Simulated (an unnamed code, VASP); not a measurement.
# Si24HO47 (H_O): VASP beside the unnamed code

One calculation is typed for both programs; each brings its own data sets. How far apart do they land? The cell is taken from a series of runs on this material, whose earlier steps may have relaxed, scaled, displaced or heated it; both programs get it as it stands.

Program: the unnamed code. Level of theory: plane waves, with VASP 6.6.1 beside it; HSE06. Results are calculated unless marked as measured.

**1. Starting point**

The cell holds 72 atoms: 24 Si, 47 O and 1 H. Its edges and angles: a = 9.842 Å, b = 9.842 Å, c = 10.833 Å, α = 90.0°, β = 90.0°, γ = 120.0°. It derives from SiO2 (SiO2 (P3_121)). Nearest the centre at fractional (0.293, 0.428, 0.559): Si4 at 1.29 Å, Si12 at 1.34 Å, H72 at 1.42 Å, O45 at 2.22 Å, O25 at 2.48 Å, O46 at 2.51 Å, O33 at 2.54 Å, O30 at 2.74 Å. The cell carries charge −1.

Structure file:

```cif
data_structure
_symmetry_space_group_name_H-M 'P 1'
_symmetry_Int_Tables_number 1
_cell_length_a 9.8422
_cell_length_b 9.8422
_cell_length_c 10.8331
_cell_angle_alpha 90.000
_cell_angle_beta 90.000
_cell_angle_gamma 120.000
_cell_volume 908.80
loop_
_atom_site_label
_atom_site_type_symbol
_atom_site_fract_x
_atom_site_fract_y
_atom_site_fract_z
_atom_site_occupancy
Si1 Si 0.25588 0.25830 0.00231 1
Si2 Si 0.01199 0.24278 0.34150 1
Si3 Si 0.24022 0.99892 0.16947 1
Si4 Si 0.28920 0.30710 0.50900 1
Si5 Si 0.99113 0.23299 0.83848 1
Si6 Si 0.23270 0.00542 0.66507 1
Si7 Si 0.25852 0.76220 0.99500 1
Si8 Si 0.00140 0.73345 0.33714 1
Si9 Si 0.23348 0.50417 0.16445 1
Si10 Si 0.26076 0.74941 0.50411 1
Si11 Si 0.99569 0.74537 0.83214 1
Si12 Si 0.23497 0.46104 0.65858 1
Si13 Si 0.76134 0.27041 0.00408 1
Si14 Si 0.50233 0.23423 0.34157 1
Si15 Si 0.74482 0.01238 0.17134 1
Si16 Si 0.76514 0.26173 0.50112 1
Si17 Si 0.49486 0.23249 0.83417 1
Si18 Si 0.72886 0.99532 0.66924 1
Si19 Si 0.75924 0.76701 0.00381 1
Si20 Si 0.50416 0.74642 0.33197 1
Si21 Si 0.72787 0.50284 0.17231 1
Si22 Si 0.76545 0.76655 0.49972 1
Si23 Si 0.49134 0.72149 0.82845 1
Si24 Si 0.73159 0.49931 0.66554 1
O25 O 0.14558 0.22044 0.40356 1
O26 O 0.28491 0.42060 0.06106 1
O27 O 0.07916 0.37801 0.23632 1
O28 O 0.20613 0.12879 0.10980 1
O29 O 0.37430 0.07513 0.27294 1
O30 O 0.43455 0.27276 0.46075 1
O31 O 0.11736 0.19555 0.90150 1
O32 O 0.06841 0.36534 0.73497 1
O33 O 0.21936 0.14645 0.60741 1
O34 O 0.36787 0.07048 0.77193 1
O35 O 0.41595 0.28840 0.93823 1
O36 O 0.12815 0.69612 0.39718 1
O37 O 0.29570 0.92427 0.06090 1
O38 O 0.07983 0.86526 0.23107 1
O39 O 0.19252 0.62589 0.09814 1
O40 O 0.37776 0.59534 0.25734 1
O41 O 0.42684 0.80040 0.43803 1
O42 O 0.12961 0.71552 0.88815 1
O43 O 0.27352 0.90042 0.57297 1
O44 O 0.06733 0.88383 0.73179 1
O45 O 0.21738 0.60273 0.59189 1
O46 O 0.36954 0.55668 0.76728 1
O47 O 0.41488 0.77980 0.93334 1
O48 O 0.64516 0.20878 0.38651 1
O49 O 0.78269 0.43057 0.06173 1
O50 O 0.56877 0.37143 0.23645 1
O51 O 0.71341 0.14457 0.11352 1
O52 O 0.88236 0.08322 0.27346 1
O53 O 0.93006 0.29206 0.44819 1
O54 O 0.62712 0.20576 0.89925 1
O55 O 0.79038 0.42146 0.56336 1
O56 O 0.57391 0.36881 0.73154 1
O57 O 0.69916 0.12611 0.60559 1
O58 O 0.85234 0.07138 0.78125 1
O59 O 0.92248 0.29874 0.94398 1
O60 O 0.64052 0.72023 0.38931 1
O61 O 0.79081 0.93100 0.06182 1
O62 O 0.58247 0.88625 0.23267 1
O63 O 0.70096 0.63793 0.11296 1
O64 O 0.86422 0.57558 0.27526 1
O65 O 0.92825 0.79318 0.44321 1
O66 O 0.62934 0.70573 0.89595 1
O67 O 0.79618 0.92555 0.56638 1
O68 O 0.56626 0.85620 0.72338 1
O69 O 0.69769 0.62629 0.59995 1
O70 O 0.86579 0.58435 0.76890 1
O71 O 0.92047 0.79298 0.94485 1
H72 H 0.37894 0.46647 0.44668 1
```

**2. The unnamed code: single point, HSE06**

The unnamed code runs on its PAW soft_1 files.

A single point takes one fixed geometry, so differences don't come from the geometry; what else differs is listed under the comparison.

File input.yaml:

```yaml
crystal:
  checkpoint: "../qm1.hrelax.run"
  host: checkpoint
total_charge: -1
basis:
  ecutwfc: 420
  xc_grid: 2
hamiltonian:
  xc: hse06
  pseudopotentials: { kind: paw, paw: { folder: soft_1 } }
kpoints:
  mp_grid: { grid: [1, 1, 1] }
scf:
  occupations: { method: fermi_dirac, width: 0.01 }
  max_iter: 100
output:
  forces: true
  charged_corrections:
    epsilon: [2.49, 2.49, 2.52]
    static_epsilon: [4.64, 4.64, 4.86]
    defect_position: [0.293394, 0.427912, 0.558959]
  eigenvalues: true
  eigenstates: { localisation: true }
  populations: true
checkpoint:
  read: "../qm1.hrelax.run"
  write: "../qm1.hyb.run"
  compress: false
  write_wavefunctions: false
  write_every: 100000
```

Started as:

```
$ dft run input.yaml --threads 8 --pin off --max-ram 14131MiB --backend cpu --events-out ev --progress --plain --runs-dir out
```

Numbers of over 12 decimals in the logs are rounded to 6 here.

Log:

```text
Warning: checkpoint.read: where the exact-exchange loop starts from the saved orbitals it accepts no state on its first cycle, because this run fills its levels by another recipe than the state's run did (scf.occupations, or the total moment that magnetization.spin_locking.lock_magnetization: hard holds), or the state does not say by which it was filled: a small first step does not show that the loop stands at its own fixed point
crystal.checkpoint: the structure is that of <dir>, a `relax` run, at its step 8: its result, under hse06 at a charge of -1 e; 72 atoms read, 0 with a starting moment; crystal.structure_sha256 for this input is
exact exchange: scf.exx.singularity resolves to wigner_seitz, which cuts the screened interaction at the faces of the exchange supercell's Wigner-Seitz cell, so that each pair interacts once, at the shortest of its separations (the periodic images that this leaves out come, for a point-like exchange hole, to about 0.009 eV on a filled level). The cut falls within the interaction's reach, and what an exchange supercel [...]
Engine: dft, x86_64-unknown-linux-gnu
Pseudopotentials: kind: paw
Pseudopotential: Si, paw, valence charge 4, recommended cutoff 420 eV (normal), soft_1/Si.paw
Pseudopotential: O, paw, valence charge 6, recommended cutoff 420 eV (normal), soft_1/O.paw
Pseudopotential: H, paw, valence charge 1, recommended cutoff 420 eV (normal), soft_1/H.paw
Functional definition: HSE06
  parameter a = 0.25
  parameter omega = 0.11/bohr
  exchange = pbe_x - a*pbe_x_sr(omega) + a*exact_x_sr(omega)
  correlation = pbe_c
Crystal: 72 atoms, lattice volume = 908.797 Å³
Basis set: ecut = 420 eV, 17845 PW (Γ), exchange–correlation on 144×144×150 points (8 copies of the dense FFT grid, shifted against one another)
Bands: 262, of which v1, the nominal top of the filled ones, is band 190 counted from 1 (189 counted from 0)
Symmetry: 1 space group operations
Space group: P1 (ITA 1), of the structure as read, at distance tolerance 9.7e-5 Å
k-points: 1
Non-local potential: Si, projectors of the file, l = 0: 2, l = 1: 2, l = 2: 1
Non-local potential: O, projectors of the file, l = 0: 2, l = 1: 2, l = 2: 1
Non-local potential: H, projectors of the file, l = 0: 2, l = 1: 1
PAW form: soft (Blöchl's): semilocal exchange-correlation on the pseudo side does not see the compensation charge
PAW frozen core: Si, regenerated for the run's functional, and the local potential with it (the file was generated under x = pbe(κ = 0.804, μ = 0.219515), c = pbe(β = 0.066725))
PAW frozen core: O, regenerated for the run's functional, and the local potential with it (the file was generated under x = pbe(κ = 0.804, μ = 0.219515), c = pbe(β = 0.066725))
PAW one-centre angular grid: Si, 110 points (default); XC on 64 Gauss nodes
PAW one-centre angular grid: O, 110 points (default); XC on 96 Gauss nodes
PAW one-centre angular grid: H, 110 points (default); XC on 64 Gauss nodes
Initial density: read from a saved state, or passed on in memory by an earlier SCF of this step, an earlier step, the calling program or the single point that the run made first
Stability of the state it starts from, as read at its close in the unpolarized treatment: not read, because the functional holds exact exchange (a hybrid, or Hartree-Fock), whose exchange loop this test does not read (fock_operator)
Initial wavefunctions: those read from a saved state, or passed on in memory by an earlier step or the calling program
Functional: x = pbe(κ = 0.804, μ = 0.219515) + 0.25 (exact − pbe) at short range (hse, ω = 0.207870 Å⁻¹), c = pbe(β = 0.066725); HSE06 as pw.x's `hse` composes it (authors' and Libxc's form: `xc: wpbeh`)
[...]
atom   2  Si    -0.00107751     0.00089649     0.01184566
  atom   3  Si     0.00454364     0.00252256     0.00477429
  atom   4  O     -0.01130786    -0.00624003    -0.00307594
  atom   5  O     -0.00454837    -0.00192480     0.00377633
  atom   6  O      0.00591344    -0.00193262     0.01074614
  atom   7  O     -0.00195894     0.00526838    -0.00647042
  atom   8  O      0.00154724    -0.00514558    -0.01020091
  atom   9  O      0.02901979    -0.02104419    -0.00489074
  atom  10  Si     0.00445679     0.01768898    -0.01221621
  atom  11  Si    -0.01365741     0.00820175     0.00473884
  atom  12  Si     0.01008102    -0.00775198     0.01586029
  atom  13  O      0.00843261    -0.00274363     0.00481205
  atom  14  H     -0.02432501     0.00753515     0.01300789
  atom  15  O      0.01768558    -0.00353949    -0.00423138
  atom  16  O     -0.00618122     0.01655222    -0.01689659
  atom  17  O      0.00092228    -0.00651804    -0.00699919
  atom  18  O     -0.00328892     0.00202978    -0.00182144
  atom  19  Si     0.00228769     0.00528941    -0.00091526
  atom  20  Si    -0.00630754     0.00306639     0.00100529
  atom  21  Si     0.00475831    -0.00435985    -0.00778757
  atom  22  O      0.00405369    -0.00085460    -0.00008924
  atom  23  O      0.00067998    -0.00623249     0.00356691
  atom  24  O      0.00066390    -0.00406939     0.00641055
  atom  25  O     -0.00690316    -0.00448692    -0.00310681
[...]
atom  65  Si     0.00473637     0.01049775    -0.00172773
  atom  66  Si     0.01126168     0.00053536    -0.00456986
  atom  67  O     -0.00086027     0.00273729    -0.00442604
  atom  68  O      0.00041827    -0.00068736     0.00356200
  atom  69  O     -0.00349096    -0.00240532     0.00650784
  atom  70  O     -0.00819953     0.00142600    -0.00252558
  atom  71  O     -0.00533719    -0.00104041     0.00032277
  atom  72  O      0.00232298     0.00086405    -0.00622907
  max |Σ_I F_I| component: 2.80e-4 eV/Å
--- Charged-cell corrections in eV (Makov–Payne, q = -1.000 e, ε = [2.490, 2.490, 2.520] of the electrons, [4.640, 4.640, 4.860] with the ions) ---
  F (periodic)     = -42024.366305  (uncorrected; the corrections below are reported, never added to it)
  E_corr1          = +0.842843  (monopole, q²α_M/2ε̄L, of the cell on which ε is isotropic)
  F Makov-Payne    = n/a  (the rows are of the electrons' constant alone; dft place-levels tells what screens the charge)
  no potential alignment in this run, which stands beside a crystal: run the host's input off dft write-host-input, and read the two finished runs by dft place-levels (neither reads a slab, a wire or a sheet, whose cell leaves a vacuum)
--- Band table (eV) ---
  k-point 0: bands = [... 186 lower, 1.3322, 1.4055, 1.7631, 4.3999, 8.9539, 9.8386, 10.7558, 10.9022, ... 68 higher]
--- Löwdin populations: 72 sites ---
  site symbol       q [e]
     0     Si      2.2093
     1     Si      2.2227
     2     Si      2.2071
     3      O      6.7909
     4      O      6.7931
     5      O      6.7950
     6      O      6.7917
     7      O      6.7908
     8      O      6.8048
     9     Si      2.8040
    10     Si      2.2197
    11     Si      2.2341
    12      O      6.7907
    13      H      1.2315
    14      O      6.7880
    15      O      6.8002
    16      O      6.7953
    17      O      6.7937
    18     Si      2.2071
    19     Si      2.2074
    20     Si      2.2084
    21      O      6.7940
    22      O      6.7932
    23      O      6.7933
[...]
64     Si      2.2223
    65     Si      2.2085
    66      O      6.7959
    67      O      6.7886
    68      O      6.7915
    69      O      6.7922
    70      O      6.7930
    71      O      6.7941
  spilling = 0.013931 (of n_electrons = 380.000000)
```

It took 25 s on 8 threads of Intel Xeon 6975P-C (Granite Rapids), shared host; peak memory 2.2 GiB.

**3. VASP: single point, HSE06**

The same cell, functional, mesh and smearing now go to VASP, with its own data sets.

Lines of VASP's logs that name or quote its potential files are left out.

The run reads the wave functions of an earlier VASP run, which isn't shown here.

File INCAR:

```
SYSTEM = Si24HO47
PREC = Accurate
ENCUT = 520
EDIFF = 1E-06
NELM = 100
ISMEAR = -1
SIGMA = 0.01
LREAL = Auto
ALGO = Normal
LHFCALC = .TRUE.
AEXX = 0.25
GGA = PE
HFSCREEN = 0.208
LASPH = .TRUE.
NELECT = 380
NBANDS = 240
PRECFOCK = Fast
LORBIT = 11
LWAVE = .FALSE.
LCHARG = .FALSE.
ISIF = 2
```

File POSCAR:

```
Si24HO47
1.0
    9.8422041343      0.0000000000      0.0000000000
   -4.9211020672      8.5235988096      0.0000000000
    0.0000000000      0.0000000000     10.8330695259
Si O H
24 47 1
Direct
    0.2558843013      0.2583001513      0.0023124420
    0.0119942855      0.2427824653      0.3414994010
    0.2402226178      0.9989230527      0.1694682289
    0.2892037830      0.3071036821      0.5089953065
    0.9911285523      0.2329925778      0.8384775402
    0.2327043676      0.0054169045      0.6650710921
    0.2585216252      0.7621975079      0.9949973063
    0.0014046245      0.7334494744      0.3371372361
    0.2334812560      0.5041683878      0.1644477926
    0.2607559869      0.7494135447      0.5041112418
    0.9956911602      0.7453683897      0.8321383601
    0.2349737519      0.4610442762      0.6585759762
    0.7613415231      0.2704069862      0.0040783250
    0.5023297595      0.2342320341      0.3415656849
    0.7448215121      0.0123843263      0.1713416863
    0.7651437782      0.2617349786      0.5011181628
    0.4948572215      0.2324891477      0.8341677016
    0.7288632084      0.9953216869      0.6692448409
    0.7592357360      0.7670078597      0.0038124144
    0.5041557370      0.7464186457      0.3319721579
    0.7278663286      0.5028435644      0.1723066914
    0.7654528170      0.7665539091      0.4997235288
    0.4913421590      0.7214868723      0.8284547793
    0.7315901259      0.4993061930      0.6655356962
    0.1455821354      0.2204384152      0.4035568463
    0.2849087774      0.4205976270      0.0610629436
    0.0791598798      0.3780132491      0.2363187298
    0.2061264302      0.1287897647      0.1098045052
    0.3743026709      0.0751258581      0.2729424099
    0.4345523078      0.2727566151      0.4607458501
    0.1173558419      0.1955528959      0.9014974985
    0.0684062196      0.3653391970      0.7349655285
    0.2193576578      0.1464528768      0.6074130721
    0.3678660231      0.0704841733      0.7719252552
    0.4159533520      0.2883964059      0.9382309048
    0.1281505238      0.6961189928      0.3971825474
    0.2957048366      0.9242696677      0.0608987260
    0.0798265205      0.8652603994      0.2310714486
    0.1925235025      0.6258852503      0.0981372390
    0.3777620307      0.5953406611      0.2573405366
    0.4268390231      0.8003993318      0.4380304361
    0.1296095579      0.7155168427      0.8881479797
    0.2735233810      0.9004182676      0.5729654462
    0.0673342055      0.8838256439      0.7317935497
    0.2173822704      0.6027326429      0.5918945136
    0.3695389448      0.5566834413      0.7672815179
    0.4148800255      0.7798033514      0.9333350697
    0.6451636398      0.2087835652      0.3865069896
    0.7826924316      0.4305672307      0.0617324317
    0.5687725957      0.3714328403      0.2364459213
    0.7134095994      0.1445658128      0.1135175922
    0.8823608484      0.0832154308      0.2734603873
    0.9300555281      0.2920630080      0.4481870871
    0.6271172344      0.2057573963      0.8992463275
    0.7903820669      0.4214575746      0.5633576127
    0.5739144212      0.3688113604      0.7315439317
    0.6991602600      0.1261103385      0.6055906244
    0.8523437821      0.0713832845      0.7812506636
    0.9224788659      0.2987433490      0.9439822055
    0.6405174523      0.7202298886      0.3893098943
    0.7908070180      0.9309992089      0.0618183409
    0.5824734439      0.8862463723      0.2326719895
    0.7009629816      0.6379305555      0.1129598885
    0.8642184681      0.5755753843      0.2752553677
    0.9282455037      0.7931794690      0.4432077209
    0.6293395887      0.7057320890      0.8959484050
    0.7961837571      0.9255524174      0.5663805060
    0.5662551511      0.8561998803      0.7233849371
    0.6976883594      0.6262949789      0.5999535901
    0.8657857511      0.5843510330      0.7688972365
    0.9204684161      0.7929786567      0.9448493379
    0.3789419798      0.4664696248      0.4466800546
```

File KPOINTS:

```
Automatic mesh
0
Gamma
1 1 1
0 0 0
```

The projector-augmented-wave data sets are Si, O and H (PBE family, release 64).

Started as:

```
$ export OMP_NUM_THREADS=3
$ mpirun -np 1 vasp_gam
```

Log:

```text
[banner, memory and clock lines left out]
running    1 mpi-ranks, on    1 nodes
[...]
Offloading initialized ...    1 GPUs detected
[...]
LDA part: xc-table for (Slater+PW92), standard interpolation
 found WAVECAR, reading the header
 POSCAR, INCAR and KPOINTS ok, starting setup
[...]
reading WAVECAR
 the WAVECAR file was read successfully
 initial charge from wavefunction
 entering main loop
       N       E                     dE             d eps       ncg     rms          rms(c)
DAV:   1    -0.685056980549E+03   -0.68506E+03   -0.11356E+01   544   0.865E+00    0.157E+01
DAV:   2    -0.685146222057E+03   -0.89242E-01   -0.44676E-01   568   0.141E+00    0.114E+01
DAV:   3    -0.685110576087E+03    0.35646E-01   -0.39046E-02   560   0.407E-01    0.685E+00
DAV:   4    -0.685102740215E+03    0.78359E-02   -0.13066E-02   568   0.212E-01    0.391E+00
[...]
DAV:   9    -0.685099313899E+03    0.16224E-04   -0.14847E-05   576   0.112E-02    0.231E-01
DAV:  10    -0.685099311426E+03    0.24731E-05   -0.47936E-06   536   0.666E-03    0.131E-01
DAV:  11    -0.685099312031E+03   -0.60531E-06   -0.16843E-06   384   0.440E-03
   1 F= -.68509931E+03 E0= -.68509931E+03  d E =-.722921E-13
```

From OUTCAR (step 3):

```text
  Total       14.6250704      8.9951180     14.2613527      3.5239684     -4.4783879     -0.5548204
  in kB       25.7834869     15.8580780     25.1422653      6.2126328     -7.8952411     -0.9781290
  external PRESSURE =      22.2612767 kB  Pullay stress =       0.0000000 kB

 POSITION                                       TOTAL-FORCE (eV/Angst)
 -----------------------------------------------------------------------------------
      1.24734      2.20165      0.02505         0.009428      0.012581      0.005260
     -1.07671      2.06938      3.69949        -0.015297     -0.009075      0.003569
     -2.55148      8.51442      1.83586        -0.010023     -0.002449      0.002237
      1.33511      2.61763      5.51398         0.002160      0.029150      0.004273
      8.60831      1.98594      9.08329        -0.013467     -0.014286      0.020097
      2.26367      0.04617      7.20476         0.021181     -0.045481      0.015113
     -1.20643      6.49667     10.77887         0.008377      0.017672     -0.012737
     -3.59556      6.25163      3.65223        -0.000162     -0.011636     -0.003232
     -0.18309      4.29733      1.78147        -0.000373     -0.001776     -0.010333
     -1.12153      6.38770      5.46107        -0.000719      0.023352     -0.021750
      6.13176      6.35322      9.01461         0.008067     -0.027169      0.014614
      0.04381      3.92976      7.13440        -0.008634      0.000979     -0.015100
      6.16258      2.30484      0.04418         0.008840      0.008627      0.006160
      3.79135      1.99650      3.70020         0.013458     -0.036115     -0.018948
[...]
-----------------------------------------------------------------------------------
    total drift:                                0.000893      0.005476      0.081679

  FREE ENERGIE OF THE ION-ELECTRON SYSTEM (eV)
  ---------------------------------------------------
  free  energy   TOTEN  =      -685.0993120310 eV

  energy  without entropy=     -685.0993120310  energy(sigma->0) =     -685.09931203

[... 3 further parts left out ...]
[key lines of the parts left out:]
E-fermi :   3.2821
```

The run ends at a pressure of 2.23 GPa, with forces up to 0.085 eV/Å.

**4. Side by side**

Known differences besides the potentials themselves: exact exchange at q = 0 is treated differently, which shows on coarse meshes; VASP keeps PBE cores, the unnamed code makes them for the functional; the cutoff is 420 eV in the unnamed code and 520 eV in VASP (PREC = Accurate, projectors in real space); VASP takes a coarser grid for exact exchange (PRECFOCK = Fast). Total energies have different zeros and are not compared.

The two programs side by side:

| quantity | unnamed code | VASP | difference |
| --- | --- | --- | --- |
| gap on the k mesh (eV) | 4.554 | 4.577 | -0.023 |

The largest component of a force difference here is 55 meV/Å. A gap on the mesh is an upper bound, since the band edges may lie between its points. The cell carries a charge of -1 e against a uniform background, so its pressure also hangs on how the neutralising background is counted, and in a defect's cell a gap may be the spacing between its levels.

**5. Outcome**

| Quantity | Value |
| --- | --- |
| r.m.s. force difference (single point, HSE06) | 15 meV/Å |

In words: The r.m.s. force difference is 15 meV/Å (single point, HSE06), beyond the 12 meV/Å picked in this series as the mark of a large difference. What causes the difference of the single point, HSE06 pair stays open here. How closely two codes agree says nothing of how well the functional describes the real material.

[Lines on the potential files, build, host, timing and source positions are cut from VASP's logs without a mark.]

[Logs are printed without paths, hosts, clocks, repeated set-up lines and the standing remarks that a program may print on its own settings, such as how far it seeks lower states.]

[Hosts, paths, dates, database ids (printed as entryN), source tags and the programs' standing remarks are cut or masked in the printed files.]

[VASP runs that did not converge can be left out without a line of their own.]
